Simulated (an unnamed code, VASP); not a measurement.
**Cross-check of CaH2O2 (Portlandite) between VASP and the unnamed code**

One calculation is typed for both programs; each brings its own data sets and cutoff. How far apart do they land?

Calculated with the unnamed code; plane waves, with VASP 6.6.1 beside it; single point at LDA.

## (1) The structure

It takes space group P-3m1 (No. 164, trigonal). Conventional cell: a = 3.589 Å, b = 3.589 Å, c = 4.911 Å, α = 90.00°, β = 90.00°, γ = 120.00°. Nearest to Ca lie 6 O at 2.36 Å. O has 1 H at 0.98 Å and 3 Ca at 2.36 Å nearest. H has 1 O at 0.98 Å nearest. Farther neighbours and most contacts between anions are not listed.

As a file:

```cif
data_structure
_symmetry_space_group_name_H-M 'P-3m1'
_symmetry_Int_Tables_number 164
_cell_length_a 3.5890
_cell_length_b 3.5890
_cell_length_c 4.9110
_cell_angle_alpha 90.000
_cell_angle_beta 90.000
_cell_angle_gamma 120.000
_cell_volume 54.78
loop_
_atom_site_label
_atom_site_type_symbol
_atom_site_symmetry_multiplicity
_atom_site_Wyckoff_symbol
_atom_site_fract_x
_atom_site_fract_y
_atom_site_fract_z
_atom_site_occupancy
Ca1 Ca 1 a 0.00000 0.00000 0.00000 1
O1 O 2 d 0.66667 0.33333 0.23018 1
H1 H 2 d 0.66667 0.33333 0.42993 1
```

## (2) VASP: single point, LDA

A single point gives forces, pressure and levels at one fixed geometry, so differences don't come from the geometry; what else differs is listed under the comparison.

Lines of VASP's logs that name or quote its potential files are left out.

File INCAR:

```
SYSTEM = CaH2O2
PREC = Accurate
ENCUT = 520
EDIFF = 1E-07
NELM = 100
ISMEAR = 0
SIGMA = 0.01
LREAL = .FALSE.
ALGO = Normal
GGA = CA
NBANDS = 18
LORBIT = 11
LWAVE = .FALSE.
LCHARG = .FALSE.
KPAR = 4
```

File POSCAR:

```
CaH2O2
1.0
    3.5890000000      0.0000000000      0.0000000000
   -1.7945000000      3.1081651742      0.0000000000
    0.0000000000      0.0000000000      4.9110000000
Ca O H
1 2 2
Direct
    0.0000000000      0.0000000000      0.0000000000
    0.6666666667      0.3333333333      0.2301775153
    0.3333333333      0.6666666667      0.7698224847
    0.6666666667      0.3333333333      0.4299257070
    0.3333333333      0.6666666667      0.5700742930
```

File KPOINTS:

```
Automatic mesh
0
Gamma
6 6 4
0 0 0
```

Potentials, in the order of the species: Ca_sv, O and H (PBE family, release 64).

Command:

```console
mpirun -np 4 vasp_std
```

Numbers of over 12 decimals in the logs are rounded to 6 here.

The program printed:

```text
[banner, memory and clock lines left out]
running    4 mpi-ranks, on    1 nodes
 distrk:  each k-point on    1 cores,    4 groups
 distr:  one band on    1 cores,    1 groups

 POSCAR found type information on POSCAR CaO H
 POSCAR found :  3 types and       5 ions
|                                                                             |
|               ----> ADVICE to this user running VASP <----                  |
|                                                                             |
|     You enforced a specific xc type in the INCAR file but a different       |
|     [... a line on the potential file left out ...]
|     I HOPE YOU KNOW WHAT YOU ARE DOING!                                     |
|                                                                             |

 LDA part: xc-table for (Slater(with rela. corr.)+CA(PZ))
 , standard interpolation
 POSCAR, INCAR and KPOINTS ok, starting setup
 FFT: planning ... GRIDC
 FFT: planning ... GRID_SOFT
 FFT: planning ... GRID
 WAVECAR not read
 entering main loop
       N       E                     dE             d eps       ncg     rms          rms(c)
DAV:   1     0.186763757382E+03    0.18676E+03   -0.12808E+04   864   0.129E+03
DAV:   2    -0.230272026765E+02   -0.20979E+03   -0.20567E+03  1082   0.327E+02
DAV:   3    -0.335334212179E+02   -0.10506E+02   -0.10478E+02  1044   0.788E+01
DAV:   4    -0.338798772842E+02   -0.34646E+00   -0.34630E+00  1542   0.111E+01
DAV:   5    -0.338815208100E+02   -0.16435E-02   -0.16434E-02  1078   0.743E-01    0.113E+01
DAV:   6    -0.302390192768E+02    0.36425E+01   -0.19067E+01   916   0.279E+01    0.445E+00
DAV:   7    -0.300941234164E+02    0.14490E+00   -0.93465E-01  1140   0.798E+00    0.258E+00
DAV:   8    -0.300020845741E+02    0.92039E-01   -0.21464E-01  1136   0.426E+00    0.444E-01
DAV:   9    -0.299995356445E+02    0.25489E-02   -0.30257E-02  1098   0.144E+00    0.139E-01
DAV:  10    -0.299998055364E+02   -0.26989E-03   -0.22689E-03  1224   0.369E-01    0.418E-02
DAV:  11    -0.299998563102E+02   -0.50774E-04   -0.17938E-04  1110   0.117E-01    0.237E-02
DAV:  12    -0.299998678907E+02   -0.11581E-04   -0.19240E-05   982   0.353E-02    0.519E-03
DAV:  13    -0.299998677714E+02    0.11937E-06   -0.25763E-06  1366   0.122E-02    0.182E-03
DAV:  14    -0.299998678119E+02   -0.40490E-07   -0.31442E-07   944   0.553E-03
   1 F= -.29999868E+02 E0= -.29999868E+02  d E =-.240993E-45
```

From OUTCAR (step 2):

```text
ion  position               nearest neighbor table
   1  0.000  0.000  0.000-   2 2.36   3 2.36   2 2.36   3 2.36   2 2.36   3 2.36
   2  0.667  0.333  0.230-   4 0.98   1 2.36   1 2.36   1 2.36
   3  0.333  0.667  0.770-   5 0.98   1 2.36   1 2.36   1 2.36
   4  0.667  0.333  0.430-   2 0.98
   5  0.333  0.667  0.570-   3 0.98

  LATTYP: Found a hexagonal cell.
 ALAT       =     3.5890000000
 C/A-ratio  =     1.3683477292

 Subroutine GETGRP returns: Found 12 space group operations
 (whereof 12 operations were pure point group operations)

The static configuration has the point symmetry D_3d.

 Found     24 irreducible k-points:

   k-points           NKPTS =     24   k-points in BZ     NKDIM =     24   number of bands    NBANDS=     18

   dimension x,y,z NGX =    28 NGY =   28 NGZ =   40
   dimension x,y,z NGXF=    56 NGYF=   56 NGZF=   80

   ENCUT  =  520.0 eV  38.22 Ry    6.18 a.u.   6.67  6.67  9.13*2*pi/ulx,y,z

   NELECT =      24.0000    total number of electrons

 k-points in reciprocal lattice and weights: Automatic mesh
   0.00000000  0.00000000  0.00000000       0.007
   0.16666667  0.00000000  0.00000000       0.042
   0.33333333  0.00000000  0.00000000       0.042
   0.50000000  0.00000000  0.00000000       0.021
   0.16666667  0.16666667  0.00000000       0.042
   0.33333333  0.16666667  0.00000000       0.083
   0.33333333  0.33333333  0.00000000       0.014
   0.00000000  0.00000000  0.25000000       0.014
   0.16666667  0.00000000  0.25000000       0.042
[...]
0.33333333  0.16666667  0.50000000       0.083
   0.33333333  0.33333333  0.50000000       0.014

 average (electrostatic) potential at core
       1 -45.8953       2 -73.2848       3 -73.2848       4 -37.2045       5 -37.2045

 E-fermi :  -0.5850

 k-point     1 :       0.0000    0.0000    0.0000
  band No.  band energies     occupation
    ...
      8      -3.9559      2.00000
      9      -1.8604      2.00000
     10      -1.8604      2.00000
     11      -0.6827      2.00000
     12      -0.6827      2.00000
     13       3.1540      0.00000
     14       6.8147      0.00000
     15       7.1896      0.00000
     16       7.1896      0.00000
     17       7.4198      0.00000
    ...

 k-point     2 :       0.1667    0.0000    0.0000
  band No.  band energies     occupation
    ...
      8      -4.1465      2.00000
      9      -1.8084      2.00000
     10      -1.7789      2.00000
     11      -1.2940      2.00000
     12      -0.8103      2.00000
     13       3.9172      0.00000
     14       6.2530      0.00000
     15       6.7577      0.00000
     16       7.4542      0.00000
     17       8.5103      0.00000
    ...

 k-point     3 :       0.3333    0.0000    0.0000
  band No.  band energies     occupation
    ...
      8      -4.5271      2.00000
      9      -2.3119      2.00000
     10      -1.6144      2.00000
     11      -1.5880      2.00000
     12      -1.0855      2.00000
     13       5.1138      0.00000
     14       5.7466      0.00000
     15       6.7640      0.00000
     16       8.0417      0.00000
     17       9.1570      0.00000
    ...

  Total       -1.4103897     -1.4103897     -1.2013111      0.0000000     -0.0000000      0.0000000
  in kB      -41.2479376    -41.2479376    -35.1332719      0.0000000     -0.0000000      0.0000000
  external PRESSURE =     -39.2097157 kB  Pullay stress =       0.0000000 kB

  energy-cutoff  :      520.00
  volume of cell :       54.78
      direct lattice vectors                 reciprocal lattice vectors
     3.589000000  0.000000000  0.000000000     0.278629145  0.160866612  0.000000000
    -1.794500000  3.108165174  0.000000000     0.000000000  0.321733223  0.000000000
     0.000000000  0.000000000  4.911000000     0.000000000  0.000000000  0.203624516

 POSITION                                       TOTAL-FORCE (eV/Angst)
 -----------------------------------------------------------------------------------
      0.00000      0.00000      0.00000        -0.000000      0.000000      0.000000
      1.79450      1.03606      1.13040        -0.000000      0.000000      0.001984
     -0.00000      2.07211      3.78060         0.000000     -0.000000     -0.001984
      1.79450      1.03606      2.11137        -0.000000      0.000000     -0.002523
     -0.00000      2.07211      2.79963        -0.000000      0.000000      0.002523
 -----------------------------------------------------------------------------------
    total drift:                                0.000000     -0.000000     -0.000000

  FREE ENERGIE OF THE ION-ELECTRON SYSTEM (eV)
  ---------------------------------------------------
  free  energy   TOTEN  =       -29.9998678119 eV

  energy  without entropy=      -29.9998678119  energy(sigma->0) =      -29.99986781

 total charge
# of ion       s       p       d       tot
------------------------------------------
    1        2.034   5.871   0.263   8.168
    2        1.541   3.539   0.000   5.080
    3        1.541   3.539   0.000   5.080
    4        0.599   0.119   0.000   0.717
    5        0.599   0.119   0.000   0.717
--------------------------------------------------
tot          6.313  13.187   0.263  19.763

[... 3 further parts left out ...]
```

The PAW data sets were made with PBE, though LDA sets exist; this is a small mismatch.

## (3) the unnamed code: single point, LDA

The unnamed code runs on its default PAW (the set named soft_2) files.

The same cell, functional (in two slightly different forms), mesh and smearing now go to the unnamed code, which takes its cutoff from its data sets.

File input.yaml:

```yaml
crystal:
  lattice:
    - [3.589, 0.0, 0.0]
    - [-1.7945, 3.1081651742, 0.0]
    - [0.0, 0.0, 4.911]
  atoms:
    - { symbol: Ca, position: [0.0, 0.0, 0.0] }
    - { symbol: O, position: [0.6666666667, 0.3333333333, 0.2301775153] }
    - { symbol: O, position: [0.3333333333, 0.6666666667, 0.7698224847] }
    - { symbol: H, position: [0.6666666667, 0.3333333333, 0.429925707] }
    - { symbol: H, position: [0.3333333333, 0.6666666667, 0.570074293] }
hamiltonian:
  xc: lda
  pseudopotentials: { kind: paw }
kpoints:
  mp_grid: { grid: [6, 6, 4] }
scf:
  occupations: { method: gaussian, width: 0.01 }
  n_extra_bands: 5
output:
  forces: true
  stress: true
  eigenvalues: true
  write_density: true
  write_potential: true
  elf: true
  volumetric_format: npy
```

Command:

```console
dft run input.yaml --threads 2 --pin off --max-ram 4608MiB --backend cpu --events-out ev --progress --plain --runs-dir out
```

The program printed:

```text
scf.n_extra_bands = 5 over 12 filled bands (N_el = 24.0): the run solves 17 bands
Engine: dft, aarch64-unknown-linux-gnu
Pseudopotentials: kind: paw
Pseudopotential: Ca, paw, valence charge 10, recommended cutoff 420 eV (normal), Ca.paw
Pseudopotential: O, paw, valence charge 6, recommended cutoff 420 eV (normal), O.paw
Pseudopotential: H, paw, valence charge 1, recommended cutoff 420 eV (normal), H.paw
Functional definition: SPW92
  exchange = slater_x
  correlation = pw_c
Crystal: 5 atoms, lattice volume = 54.783 Å³
Basis set: ecut = 420 eV, 1055 PW (Γ)
Bands: 17, of which v1, the nominal top of the filled ones, is band 12 counted from 1 (11 counted from 0)
Symmetry: 12 space group operations
Space group: P-3m1 (ITA 164), of the structure as read, at distance tolerance 3.8e-5 Å
k-points: 24 of 144
Non-local potential: Ca, projectors of the file, l = 0: 3, l = 1: 2, l = 2: 2
Non-local potential: O, projectors of the file, l = 0: 2, l = 1: 2, l = 2: 1
Non-local potential: H, projectors of the file, l = 0: 2, l = 1: 1
PAW form: soft (Blöchl's): semilocal exchange-correlation on the pseudo side does not see the compensation charge
PAW frozen core: Ca, regenerated for the run's functional, and the local potential with it (the file was generated under x = pbe(κ = 0.804, μ = 0.219515), c = pbe(β = 0.066725))
PAW frozen core: O, regenerated for the run's functional, and the local potential with it (the file was generated under x = pbe(κ = 0.804, μ = 0.219515), c = pbe(β = 0.066725))
PAW one-centre angular grid: Ca, 110 points (default); XC on 64 Gauss nodes
PAW one-centre angular grid: O, 110 points (default); XC on 64 Gauss nodes
PAW one-centre angular grid: H, 110 points (default); XC on 64 Gauss nodes
Initial density: superposition of atomic densities (neutral atoms: chi_scale 0, normalization atom), corrected by the library's trained network
Initial wavefunctions: pseudopotential atomic-orbital guess
Functional: x = slater, c = lda
SCF iter   1: F=—  HF=-2919.014489 eV  |F-HF|=—  |Δ(HF+E_count)|=         —  Δρ=1.31e-2  dr2=8.18e-2  ethr=1.77e-3  ⟨swp⟩=7.8  Hψ=2680  notcnv=0
preconditioner: auto → none  [insulator: Δε(μ)=3.709 eV  Ē_g=16.611 eV  σ=0.010 eV  W_gap=1.00  n_scr=8 (ndim 8)  ℏωp=23.5 eV  f_vac=0.055  D(μ)=0.00/eV (n_scr^D=0)  ε∞_Penn≈3.0]
SCF iter   2: F=—  HF=-2918.993924 eV  |F-HF|=—  |Δ(HF+E_count)|=   2.06e-2  Δρ=8.33e-3  dr2=2.22e-2  ethr=3.41e-4  ⟨swp⟩=2.1  Hψ=850  notcnv=0  defer=24
SCF iter   3: F=—  HF=-2918.987679 eV  |F-HF|=—  |Δ(HF+E_count)|=   6.25e-3  Δρ=2.54e-3  dr2=2.10e-3  ethr=9.24e-5  ⟨swp⟩=2.0  Hψ=666  notcnv=0  defer=24
SCF iter   4: F=—  HF=-2918.987016 eV  |F-HF|=—  |Δ(HF+E_count)|=   6.63e-4  Δρ=5.27e-4  dr2=5.32e-5  ethr=8.75e-6  ⟨swp⟩=2.0  Hψ=620  notcnv=0  defer=24
SCF iter   5: F=—  HF=-2918.987006 eV  |F-HF|=—  |Δ(HF+E_count)|=   1.02e-5  Δρ=1.12e-4  dr2=5.56e-6  ethr=2.22e-7  ⟨swp⟩=2.2  Hψ=653  notcnv=0  defer=24
SCF iter   6: F=—  HF=-2918.987004 eV  |F-HF|=—  |Δ(HF+E_count)|=   1.59e-6  Δρ=1.94e-5  dr2=1.48e-7  ethr=2.32e-8  ⟨swp⟩=3.0  Hψ=726  notcnv=0  defer=24
SCF iter   7: F=-2918.987004 eV  HF=-2918.987004 eV  |F-HF|=7.01e-10  |Δ(HF+E_count)|=   3.41e-8  Δρ=3.77e-6  dr2=4.14e-9  ethr=4.17e-10  ⟨swp⟩=13.3  Hψ=2861  notcnv=0
SCF 1 converged in 7 iterations: F = -2918.987004 eV  dr2 = 4.14e-9
  greatest PAW one-centre occupation: 0.996 electrons in one spin orbital (limit 2), on the Ca atom at site 0 (counted from 0), in its partial waves of l = 0
SCF converged after 7 iterations
Free energy (F): -2918.987004 eV
Harris-Foulkes:  -2918.987004 eV  (|F-HF|=7.01e-10)
Internal energy: -2918.987004 eV  (E = F + TS)
E sigma→0 (E₀):  -2918.987004 eV
Fermi energy:    4.463086 eV
--- Per-component energies (eV) ---
  E_band       = -210.476996
  E_kinetic    = 654.098914
  E_local      = -1677.822502  (includes V_loc(G=0)·N_el)
  E_nonlocal   = 170.270103
  E_hartree    = 582.026543
  E_xc         = -297.895019
  E_vxc        = -379.581902  (∫ρ·V_xc dr)
  E_paw        = -1112.139461  (= ΣΔE_a)
  E_vpaw       = -141.498055  (= ΣTr[D̂ρ^β])
  E_aug_tail   = 0.002683  (compensation charges beyond the density's cutoff)
  E_ewald      = -1238.005275
  E_core_change = 0.477009  (= ΣΔE_core)
  E_smearing   = -0.000000  (= −TS)
  E_closure    = -0.000000  (closes the sum)
  Σ components = -2918.987004   (vs F -2918.987004, Δ=0.00e0)
--- Forces (eV/Å), atoms counted from 1 ---
  atom   1  Ca     0.00000000    -0.00000000     0.00000000
  atom   2  O      0.00000000    -0.00000000     0.11690920
  atom   3  O     -0.00000000     0.00000000    -0.11690920
  atom   4  H     -0.00000000    -0.00000000    -0.17997253
  atom   5  H      0.00000000     0.00000000     0.17997253
  max |Σ_I F_I| component: 3.61e-20 eV/Å
--- Stress (GPa, compression-positive) ---
       -4.359960      -0.000000       0.000000
       -0.000000      -4.359960       0.000000
        0.000000       0.000000      -4.663785
  P = ⅓ Tr σ = -4.4612 GPa (-44.612 kbar)
--- Band table (eV; the first three rows and the last of 24) ---
  k-point 0: bands = [... 8 lower, 1.3635, 1.3635, 2.5330, 2.5330, 6.3932, 10.0394, 10.4145, 10.4145, ... 1 higher]
  k-point 1: bands = [... 8 lower, 1.4282, 1.4282, 2.4447, 2.4447, 7.0336, 9.8028, 10.3294, 10.3294, ... 1 higher]
  k-point 2: bands = [... 8 lower, 1.5060, 1.5060, 2.3439, 2.3439, 7.9050, 9.5578, 10.2478, 10.2478, ... 1 higher]
  k-point 23: bands = [... 8 lower, 1.4368, 1.4368, 1.4660, 1.6953, 10.3612, 10.3612, 10.6438, 11.2809, ... 1 higher]
```

It took 1.9 s on 2 threads of Arm Neoverse N1, shared host; peak memory 0.29 GiB.

The run ends at a pressure of -4.46 GPa, with forces up to 0.18 eV/Å.

## (4) Differences

Known differences besides the potentials themselves: the two LDA forms differ slightly; the cutoff is 420 eV in the unnamed code and 520 eV in VASP; the unnamed code makes its cores anew for this functional, VASP keeps those of its PBE data sets; VASP's log shows a relativistic correction to its local exchange, the unnamed code's none. Total energies have different zeros and are not compared.

Both answers:

| quantity | unnamed code | VASP | difference |
| --- | --- | --- | --- |
| pressure (GPa) | -4.46 | -3.92 | -0.54 |
| pressure without the unnamed code's Pulay correction (GPa) | -5.21 | -3.92 | -1.28 |
| gap on the k mesh (eV) | 3.860 | 3.837 | +0.023 |

At this near-relaxed geometry the largest component of a force difference is 177 meV/Å. A gap on the mesh is an upper bound, since the band edges may lie between its points. The unnamed code's pressure holds a Pulay correction of 0.74 GPa; VASP's holds none.

## (5) What the set-up changes

Further runs change the set-up of one program: the unnamed code's method, potentials or start, or VASP's data sets, cutoff or form of LDA. The table gives the unnamed code less VASP for each quantity, since a change that brings one quantity closer may part another.

| run | r.m.s. force difference (meV/Å) | pressure (GPa) | gap on the k mesh (eV) | pressure without the unnamed code's Pulay correction (GPa) |
| --- | --- | --- | --- | --- |
| as above | 77 | -0.54 | 0.023 | -1.3 |
| cores kept as stored | 75 | -0.50 | 0.025 | -1.2 |
| unnamed code's larger PAW set (cutoff 1000 eV) | 71 | -0.50 | 0.028 |  |
| norm-conserving potentials (cutoff 1143 eV) | 142 | -0.94 | 0.026 |  |

Wall times of the further runs, in the table's order: the unnamed code 1.4 s, the unnamed code 5.8 s and the unnamed code 5 s, on 2 threads of Arm Neoverse N1, shared host.

## (6) Summary of results

```json
{
  "r.m.s. force difference (single point, LDA)": "77 meV/Å",
  "difference in pressure (single point, LDA)": "-0.54 GPa"
}
```

In words: The r.m.s. force difference is 77 meV/Å (single point, LDA), beyond the 12 meV/Å picked in this series as the mark of a large difference. Single point, LDA, norm-conserving potentials (cutoff 1143 eV): r.m.s. force difference goes from 77 to 142 meV/Å; the difference in pressure goes from -0.54 to -0.94 GPa. 2 further runs of this series are not shown here. How closely two codes agree says nothing of how well the functional describes the real material.

[Lines on the potential files, build, host, timing and source positions are cut from VASP's logs without a mark.]

[Logs are printed without paths, hosts, clocks, repeated set-up lines and the standing remarks that a program may print on its own settings, such as how far it seeks lower states.]

[Hosts, paths, dates, database ids (printed as entryN), source tags and the programs' standing remarks are cut or masked in the printed files.]

[VASP's PBE data sets in a run with another functional are called a small mismatch above; for pressures it isn't always small: they can move by 1 GPa and more.]
